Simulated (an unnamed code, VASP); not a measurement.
# Al36N37 (start site: N_i (6-fold void)) in two plane-wave programs, part 2 of 4

Aim: how closely do two programs agree when they are given the same cell, functional and k mesh? Of the first pair: The structure shown is the start of the unnamed-code relaxation below; VASP solves that cell, so the two are compared at the walk's first step.

VASP 6.6.1 and the unnamed code.

So far: The starting structure; the unnamed code: relaxation, PBEsol.

**3. VASP: single point, PBEsol, start cell, pair 1**

Level of this step: PBEsol; plane waves and PAW (Al, N) (VASP).

The same cell, functional and mesh now go to VASP, with its own data sets.

Lines of VASP's logs that name or quote its potential files are left out.

INCAR reads:

```
SYSTEM = Al36N37
PREC = Accurate
ENCUT = 520
EDIFF = 1E-06
NELM = 120
ISMEAR = 0
SIGMA = 0.01
LREAL = Auto
ALGO = Normal
GGA = PS
NELECT = 296
NBANDS = 200
LORBIT = 11
LWAVE = .FALSE.
LCHARG = .FALSE.
ISIF = 2
ISYM = 0
LASPH = .TRUE.
GGA_COMPAT = .FALSE.
EFERMI = MIDGAP
NCORE = 2
```

POSCAR reads:

```
Al36N37
1.0
    9.3449670082      0.0000000862      0.0000000000
   -4.6724835787      8.0929787835      0.0000000000
    0.0000000000      0.0000000000      9.9778324024
Al N
36 37
Direct
    0.2222221766      0.1111111254      0.2495607162
    0.1111111290      0.2222222544      0.4995608063
    0.2222221766      0.1111111254      0.7495607962
    0.1111111290      0.2222222544      0.9995607861
    0.2222221962      0.4444443853      0.2495607162
    0.1111110416      0.5555555143      0.4995608063
    0.2222221962      0.4444443853      0.7495607962
    0.1111110416      0.5555555143      0.9995607861
    0.2222221706      0.7777777688      0.2495607162
    0.1111111229      0.8888888978      0.4995608063
    0.2222221706      0.7777777688      0.7495607962
    0.1067062716      0.8884109526      0.0026813036
    0.5555555079      0.1111111219      0.2495607162
    0.4444444603      0.2222222509      0.4995608063
    0.5555555079      0.1111111219      0.7495607962
    0.4444444603      0.2222222509      0.9995607861
    0.5521287718      0.4383382247      0.2488833145
    0.4444443728      0.5555555108      0.4995608063
    0.5555555893      0.4444445053      0.7495607962
    0.4451251160      0.5535930689      0.0040502382
    0.5575172809      0.7746160122      0.2523039973
    0.4444444542      0.8888888942      0.4995608063
    0.5555555018      0.7777777652      0.7495607962
    0.4444444542      0.8888888942      0.9995607861
    0.8888888392      0.1111111184      0.2495607162
    0.7777777915      0.2222222473      0.4995608063
    0.8888888392      0.1111111184      0.7495607962
    0.7777777915      0.2222222473      0.9995607861
    0.8888889205      0.4444445018      0.2495607162
    0.7777777041      0.5555555072      0.4995608063
    0.8888889205      0.4444445018      0.7495607962
    0.7779010792      0.5606097649      0.9977613973
    0.8925115921      0.7819568162      0.2529607532
    0.7777777855      0.8888888907      0.4995608063
    0.8941615013      0.7792872182      0.7519499925
    0.7749588858      0.8829191481      0.9982796461
    0.2222221766      0.1111111254      0.4404392480
    0.1111111290      0.2222222544      0.1904392581
    0.2222221766      0.1111111254      0.9404392278
    0.1111111290      0.2222222544      0.6904392379
    0.2222221962      0.4444443853      0.4404392480
    0.1111110416      0.5555555143      0.1904392581
    0.2222221962      0.4444443853      0.9404392278
    0.1111110416      0.5555555143      0.6904392379
    0.2222221706      0.7777777688      0.4404392480
    0.1147122029      0.8883696822      0.1869954239
    0.2222221706      0.7777777688      0.9404392278
    0.1111111229      0.8888888978      0.6904392379
    0.5555555079      0.1111111219      0.4404392480
    0.4444444603      0.2222222509      0.1904392581
    0.5555555079      0.1111111219      0.9404392278
    0.4444444603      0.2222222509      0.6904392379
    0.5555555893      0.4444445053      0.4404392480
    0.4503609513      0.5581030276      0.1890484751
    0.5533305520      0.4463424468      0.9367103618
    0.4444443728      0.5555555108      0.6904392379
    0.5555555018      0.7777777652      0.4404392480
    0.4444444542      0.8888888942      0.1904392581
    0.5565885332      0.7745599142      0.9369496924
    0.4444444542      0.8888888942      0.6904392379
    0.8888888392      0.1111111184      0.4404392480
    0.7777777915      0.2222222473      0.1904392581
    0.8888888392      0.1111111184      0.9404392278
    0.7777777915      0.2222222473      0.6904392379
    0.8888889205      0.4444445018      0.4404392480
    0.7828606347      0.5576502859      0.1876216120
    0.8888889205      0.4444445018      0.9404392278
    0.7777777041      0.5555555072      0.6904392379
    0.8932808636      0.7773981733      0.4430087440
    0.7778240994      0.8868070861      0.1858323457
    0.8906159561      0.7792305024      0.9356596326
    0.7777777855      0.8888888907      0.6904392379
    0.7715541147      0.7174935322      0.0989836229
```

KPOINTS reads:

```
Points of the shifted mesh
1
Reciprocal
 0.2500000000  0.2500000000  0.2500000000 1
```

Potentials, in the order of the species: Al and N (PBE family, release 64).

Launch:

```
$ mpirun -np 8 vasp_std
```

Numbers of over 12 decimals in the logs are rounded to 6 here.

Log:

```text
[banner, memory and clock lines left out]
running    8 mpi-ranks, on    1 nodes
[...]
|                                                                             |
|               ----> ADVICE to this user running VASP <----                  |
|                                                                             |
|     You enforced a specific xc type in the INCAR file but a different       |
|     [... a line on the potential file left out ...]
|     I HOPE YOU KNOW WHAT YOU ARE DOING!                                     |
|                                                                             |

 LDA part: xc-table for (Slater+PW92), standard interpolation
 POSCAR, INCAR and KPOINTS ok, starting setup
[...]
entering main loop
       N       E                     dE             d eps       ncg     rms          rms(c)
DAV:   1     0.128015033780E+04    0.12802E+04   -0.13843E+05   400   0.134E+03
DAV:   2    -0.485392191025E+03   -0.17655E+04   -0.16972E+04   504   0.275E+02
DAV:   3    -0.619243429714E+03   -0.13385E+03   -0.13259E+03   480   0.789E+01
DAV:   4    -0.621495948790E+03   -0.22525E+01   -0.22450E+01   480   0.107E+01
DAV:   5    -0.621538454695E+03   -0.42506E-01   -0.42467E-01   480   0.145E+00BRMIX: very serious problems
 the old and the new charge density differ
 old charge density:   293.00000 new  296.00000
    0.520E+01
DAV:   6    -0.536327045110E+03    0.85211E+02   -0.40721E+02   472   0.363E+01    0.221E+01
DAV:   7    -0.536382473276E+03   -0.55428E-01   -0.26082E+01   504   0.140E+01    0.152E+01
DAV:   8    -0.532557996399E+03    0.38245E+01   -0.87201E+00   472   0.719E+00    0.958E+00
DAV:   9    -0.535003036395E+03   -0.24450E+01   -0.35047E+01   480   0.670E+00    0.110E+01
[...]
DAV:  19    -0.532160400930E+03    0.30904E-04   -0.32655E-04   480   0.183E-02    0.132E-02
DAV:  20    -0.532160400535E+03    0.39537E-06   -0.16486E-05   464   0.653E-03    0.613E-03
DAV:  21    -0.532160400521E+03    0.14130E-07   -0.39642E-06   288   0.294E-03
   1 F= -.53216040E+03 E0= -.53216040E+03  d E =-.248942E-15
```

OUTCAR, selected parts (step 3):

```text
  FREE ENERGIE OF THE ION-ELECTRON SYSTEM (eV)
  ---------------------------------------------------
  free  energy   TOTEN  =      -532.1604005207 eV

  energy  without entropy=     -532.1604005207  energy(sigma->0) =     -532.16040052
```

The cell is charged against a uniform background.

The run ends at a pressure of 11.30 GPa, with forces up to 8.4 eV/Å.

**4. Differences**

Known differences besides the potentials themselves: fixed occupations in the unnamed code, narrow Gaussian smearing in VASP; the cutoff is 420 eV in the unnamed code and 520 eV in VASP (PREC = Accurate, projectors in real space); the unnamed code makes its cores anew for this functional, VASP keeps those of its PBE data sets. Total energies have different zeros and are not compared.

Forces on 10 of the 73 atoms, those with the largest forces and the largest differences (eV/Å; atoms numbered as in POSCAR):

```csv
atom,"unnamed code x, y, z","VASP x, y, z"
Al17,"1.690, 1.707, -0.132","1.686, 1.712, -0.131"
Al21,"0.507, 1.492, -0.807","0.499, 1.491, -0.805"
Al32,"-0.081, -0.607, -0.288","-0.069, -0.651, -0.326"
Al33,"-0.460, -0.829, -1.330","-0.424, -0.810, -1.287"
Al36,"-0.131, 0.256, -0.383","-0.155, 0.283, -0.415"
N54,"-1.547, -1.337, 1.050","-1.550, -1.339, 1.054"
N66,"2.487, -6.051, 4.559","2.483, -6.056, 4.567"
N70,"-3.560, 5.983, 4.744","-3.565, 5.984, 4.747"
N71,"3.576, 2.221, -5.253","3.579, 2.223, -5.250"
N73,"-2.923, -1.753, 0.001","-2.946, -1.755, 0.016"
```

The forces differ by 7.8 meV/Å r.m.s., which is 0.8 % of the r.m.s. force of 1.035 eV/Å (both taken over all components). The cell carries a charge of -3 e against a uniform background, so its pressure also hangs on how the neutralising background is counted, and in a defect's cell a gap may be the spacing between its levels.

**5. The unnamed code: relaxation, PBEsol**

The two programs are compared at the cell with which this relaxation starts, whose forces are those of its first step.

The structure compared here is the start of the unnamed-code relaxation; VASP solves that cell, so the two are compared at the walk's first step.

input.yaml reads:

```yaml
crystal:
  lattice:
    - [9.3449670082, 8.62e-08, 0.0]
    - [-4.6724835787, 8.0929787835, 0.0]
    - [0.0, 0.0, 9.9778324024]
  atoms:
    - { symbol: Al, position: [0.2190968629, 0.1113974097, 0.2492610019] }
    - { symbol: Al, position: [0.1125275093, 0.224821491, 0.500670661] }
    - { symbol: "N", position: [0.2221850416, 0.1136265943, 0.4401881589] }
    - { symbol: "N", position: [0.1100190293, 0.2232342696, 0.1901125061] }
    - { symbol: Al, position: [0.224439685, 0.114073324, 0.7494295801] }
    - { symbol: Al, position: [0.111367093, 0.2243578838, 0.9985180345] }
    - { symbol: "N", position: [0.2229215919, 0.1136051093, 0.9391539796] }
    - { symbol: "N", position: [0.1130566672, 0.2247755348, 0.690359159] }
    - { symbol: Al, position: [0.2190346448, 0.4446551386, 0.2495711844] }
    - { symbol: Al, position: [0.1151566108, 0.5597313649, 0.5003572946] }
    - { symbol: "N", position: [0.2221627531, 0.4461032581, 0.4404502883] }
    - { symbol: "N", position: [0.1118135075, 0.5573668093, 0.1897000882] }
    - { symbol: Al, position: [0.2245745293, 0.4474851555, 0.7494822007] }
    - { symbol: Al, position: [0.1112511779, 0.5575655246, 0.9979202523] }
    - { symbol: "N", position: [0.2231444594, 0.4471470027, 0.9391278283] }
    - { symbol: "N", position: [0.115362728, 0.5598127659, 0.6892214171] }
    - { symbol: Al, position: [0.2228549638, 0.779841405, 0.2482288295] }
    - { symbol: Al, position: [0.1148432824, 0.8924001139, 0.5000529107] }
    - { symbol: "N", position: [0.2243153326, 0.7810057939, 0.4392867591] }
    - { symbol: "N", position: [0.110987739, 0.8900566967, 0.1897691342] }
    - { symbol: Al, position: [0.2253803696, 0.7812638881, 0.7498831014] }
    - { symbol: Al, position: [0.1111881794, 0.8906717215, 0.9978229784] }
    - { symbol: "N", position: [0.2251180029, 0.781445427, 0.9403475966] }
    - { symbol: "N", position: [0.1151367068, 0.8920122792, 0.6890574317] }
    - { symbol: Al, position: [0.5569846979, 0.1173045865, 0.246465137] }
    - { symbol: Al, position: [0.4461250771, 0.2253773264, 0.4967313887] }
    - { symbol: "N", position: [0.5573671958, 0.1147700212, 0.4385500872] }
    - { symbol: "N", position: [0.4322400436, 0.2157756241, 0.1894985465] }
    - { symbol: Al, position: [0.5574412576, 0.1145898029, 0.7497336321] }
    - { symbol: Al, position: [0.446008439, 0.226013826, 1.000489266] }
    - { symbol: "N", position: [0.5573361853, 0.1149150612, 0.94025345] }
    - { symbol: "N", position: [0.4459842131, 0.2241241192, 0.6874443869] }
    - { symbol: Al, position: [0.5505089178, 0.4443466788, 0.2439929324] }
    - { symbol: Al, position: [0.4461603911, 0.5581136456, 0.4966710326] }
    - { symbol: "N", position: [0.5564989706, 0.4471084753, 0.4369535444] }
    - { symbol: "N", position: [0.4316599836, 0.5542401175, 0.1898874021] }
    - { symbol: Al, position: [0.5565374899, 0.4468421207, 0.7468516065] }
    - { symbol: Al, position: [0.4462500266, 0.5575449109, 1.0009863741] }
    - { symbol: "N", position: [0.5517419746, 0.4446666882, 0.9345845378] }
    - { symbol: "N", position: [0.44606936, 0.5585148507, 0.6874193644] }
    - { symbol: Al, position: [0.5566108532, 0.7776181004, 0.2465619244] }
    - { symbol: Al, position: [0.4471827701, 0.8923551828, 0.4976030587] }
    - { symbol: "N", position: [0.5572384185, 0.7805761844, 0.4386566172] }
    - { symbol: "N", position: [0.4448401177, 0.8913999858, 0.1904950359] }
    - { symbol: Al, position: [0.5573787003, 0.7799856846, 0.7497349542] }
    - { symbol: Al, position: [0.447471142, 0.8924753215, 1.0005152254] }
    - { symbol: "N", position: [0.5572642469, 0.7803198709, 0.9402599803] }
    - { symbol: "N", position: [0.4474619056, 0.892114666, 0.6892111429] }
    - { symbol: Al, position: [0.8903929823, 0.1142701628, 0.2512326172] }
    - { symbol: Al, position: [0.7783334792, 0.2238292522, 0.5001984467] }
    - { symbol: "N", position: [0.8908718549, 0.1143831578, 0.4420233771] }
    - { symbol: "N", position: [0.7791221827, 0.2140141902, 0.189954484] }
    - { symbol: Al, position: [0.8902129253, 0.1136404349, 0.7501419079] }
    - { symbol: Al, position: [0.7808616951, 0.2289185862, 1.0003553918] }
    - { symbol: "N", position: [0.8893809494, 0.113610471, 0.9390049931] }
    - { symbol: "N", position: [0.7792131646, 0.2242057912, 0.6893823996] }
    - { symbol: Al, position: [0.8964583089, 0.4311095381, 0.254484841] }
    - { symbol: Al, position: [0.7786836064, 0.5578906389, 0.4953851724] }
    - { symbol: "N", position: [0.8931006459, 0.4471186079, 0.4427187594] }
    - { symbol: "N", position: [0.7464512119, 0.4621680025, 0.1734522051] }
    - { symbol: Al, position: [0.8915775924, 0.4481227694, 0.746434506] }
    - { symbol: Al, position: [0.7742872407, 0.5558376994, 0.999429825] }
    - { symbol: "N", position: [0.8932150675, 0.4491783131, 0.9334130029] }
    - { symbol: "N", position: [0.77921833, 0.5578370763, 0.6859022458] }
    - { symbol: Al, position: [0.8952949891, 0.8026835514, 0.253825102] }
    - { symbol: Al, position: [0.7782581061, 0.8917467057, 0.500077426] }
    - { symbol: "N", position: [0.8927513705, 0.7835065049, 0.4421676633] }
    - { symbol: "N", position: [0.7788928406, 0.9033381164, 0.1899293157] }
    - { symbol: Al, position: [0.8914334362, 0.7803888648, 0.7465084606] }
    - { symbol: Al, position: [0.7806241499, 0.8892935387, 1.0004707513] }
    - { symbol: "N", position: [0.8931615491, 0.7817949949, 0.9335292224] }
    - { symbol: "N", position: [0.7792333475, 0.8914891394, 0.6893585886] }
    - { symbol: "N", position: [0.7428066795, 0.6224277079, 0.1727769909] }
total_charge: 1
basis:
  ecutwfc: 420
  xc_grid: 2
hamiltonian:
  xc: pbesol
  pseudopotentials: { kind: paw, paw: { folder: soft_1 }, xc_functional: pbe }
kpoints:
  mp_grid: { grid: [1, 1, 1], shift: [0.25, 0.25, 0.25] }
scf:
  occupations: { method: fermi_dirac, width: 0.01 }
  max_iter: 200
output:
  forces: true
  eigenvalues: unsolved
  write_density: true
  write_potential: true
  volumetric_format: npy
relax:
  f_tol: 0.02
  max_steps: 70
```

Launch:

```
$ dft run input.yaml --threads 4 --pin off --max-ram 16015MiB --backend cpu --events-out ev --progress --plain --runs-dir out
```

Log:

```text
[...]
Crystal: 73 atoms, lattice volume = 754.610 Å³
Basis set: ecut = 420 eV, 14781 PW (Γ), exchange–correlation on 128×128×144 points (8 copies of the dense FFT grid, shifted against one another)
Bands: 219, of which v1, the nominal top of the filled ones, is band 146 counted from 1 (145 counted from 0)
Symmetry: 1 space group operations
[...]
k-points: 1
[...]
- { symbol: N, position: [0.222551, 0.447727, 0.940467] }
    - { symbol: N, position: [0.113987, 0.559034, 0.689871] }
[...]
- { symbol: Al, position: [0.899798, 0.810429, 0.259567] }
    - { symbol: Al, position: [0.777532, 0.893238, 0.501811] }
[...]
- { symbol: N, position: [0.778922, 0.899946, 0.190305] }
    - { symbol: Al, position: [0.891639, 0.782957, 0.745093] }
    - { symbol: Al, position: [0.779626, 0.891689, 0.999170] }
    - { symbol: N, position: [0.891899, 0.782831, 0.934299] }
    - { symbol: N, position: [0.778645, 0.892193, 0.690275] }
    - { symbol: N, position: [0.764021, 0.618934, 0.162684] }
[...]
```

Run time: 25 s. Hardware: 4 threads of AMD EPYC 9R45 (Zen 5), shared host; peak memory 1.3 GiB.

(Part 2 of 4 ends here.)

[Lines on the potential files, build, host, timing and source positions are cut from VASP's logs without a mark.]

[Logs are printed without paths, hosts, clocks, repeated set-up lines and the standing remarks that a program may print on its own settings, such as how far it seeks lower states.]

[Hosts, paths, dates, database ids (printed as entryN), source tags and the programs' standing remarks are cut or masked in the printed files.]

[VASP runs that did not converge can be left out without a line of their own.]
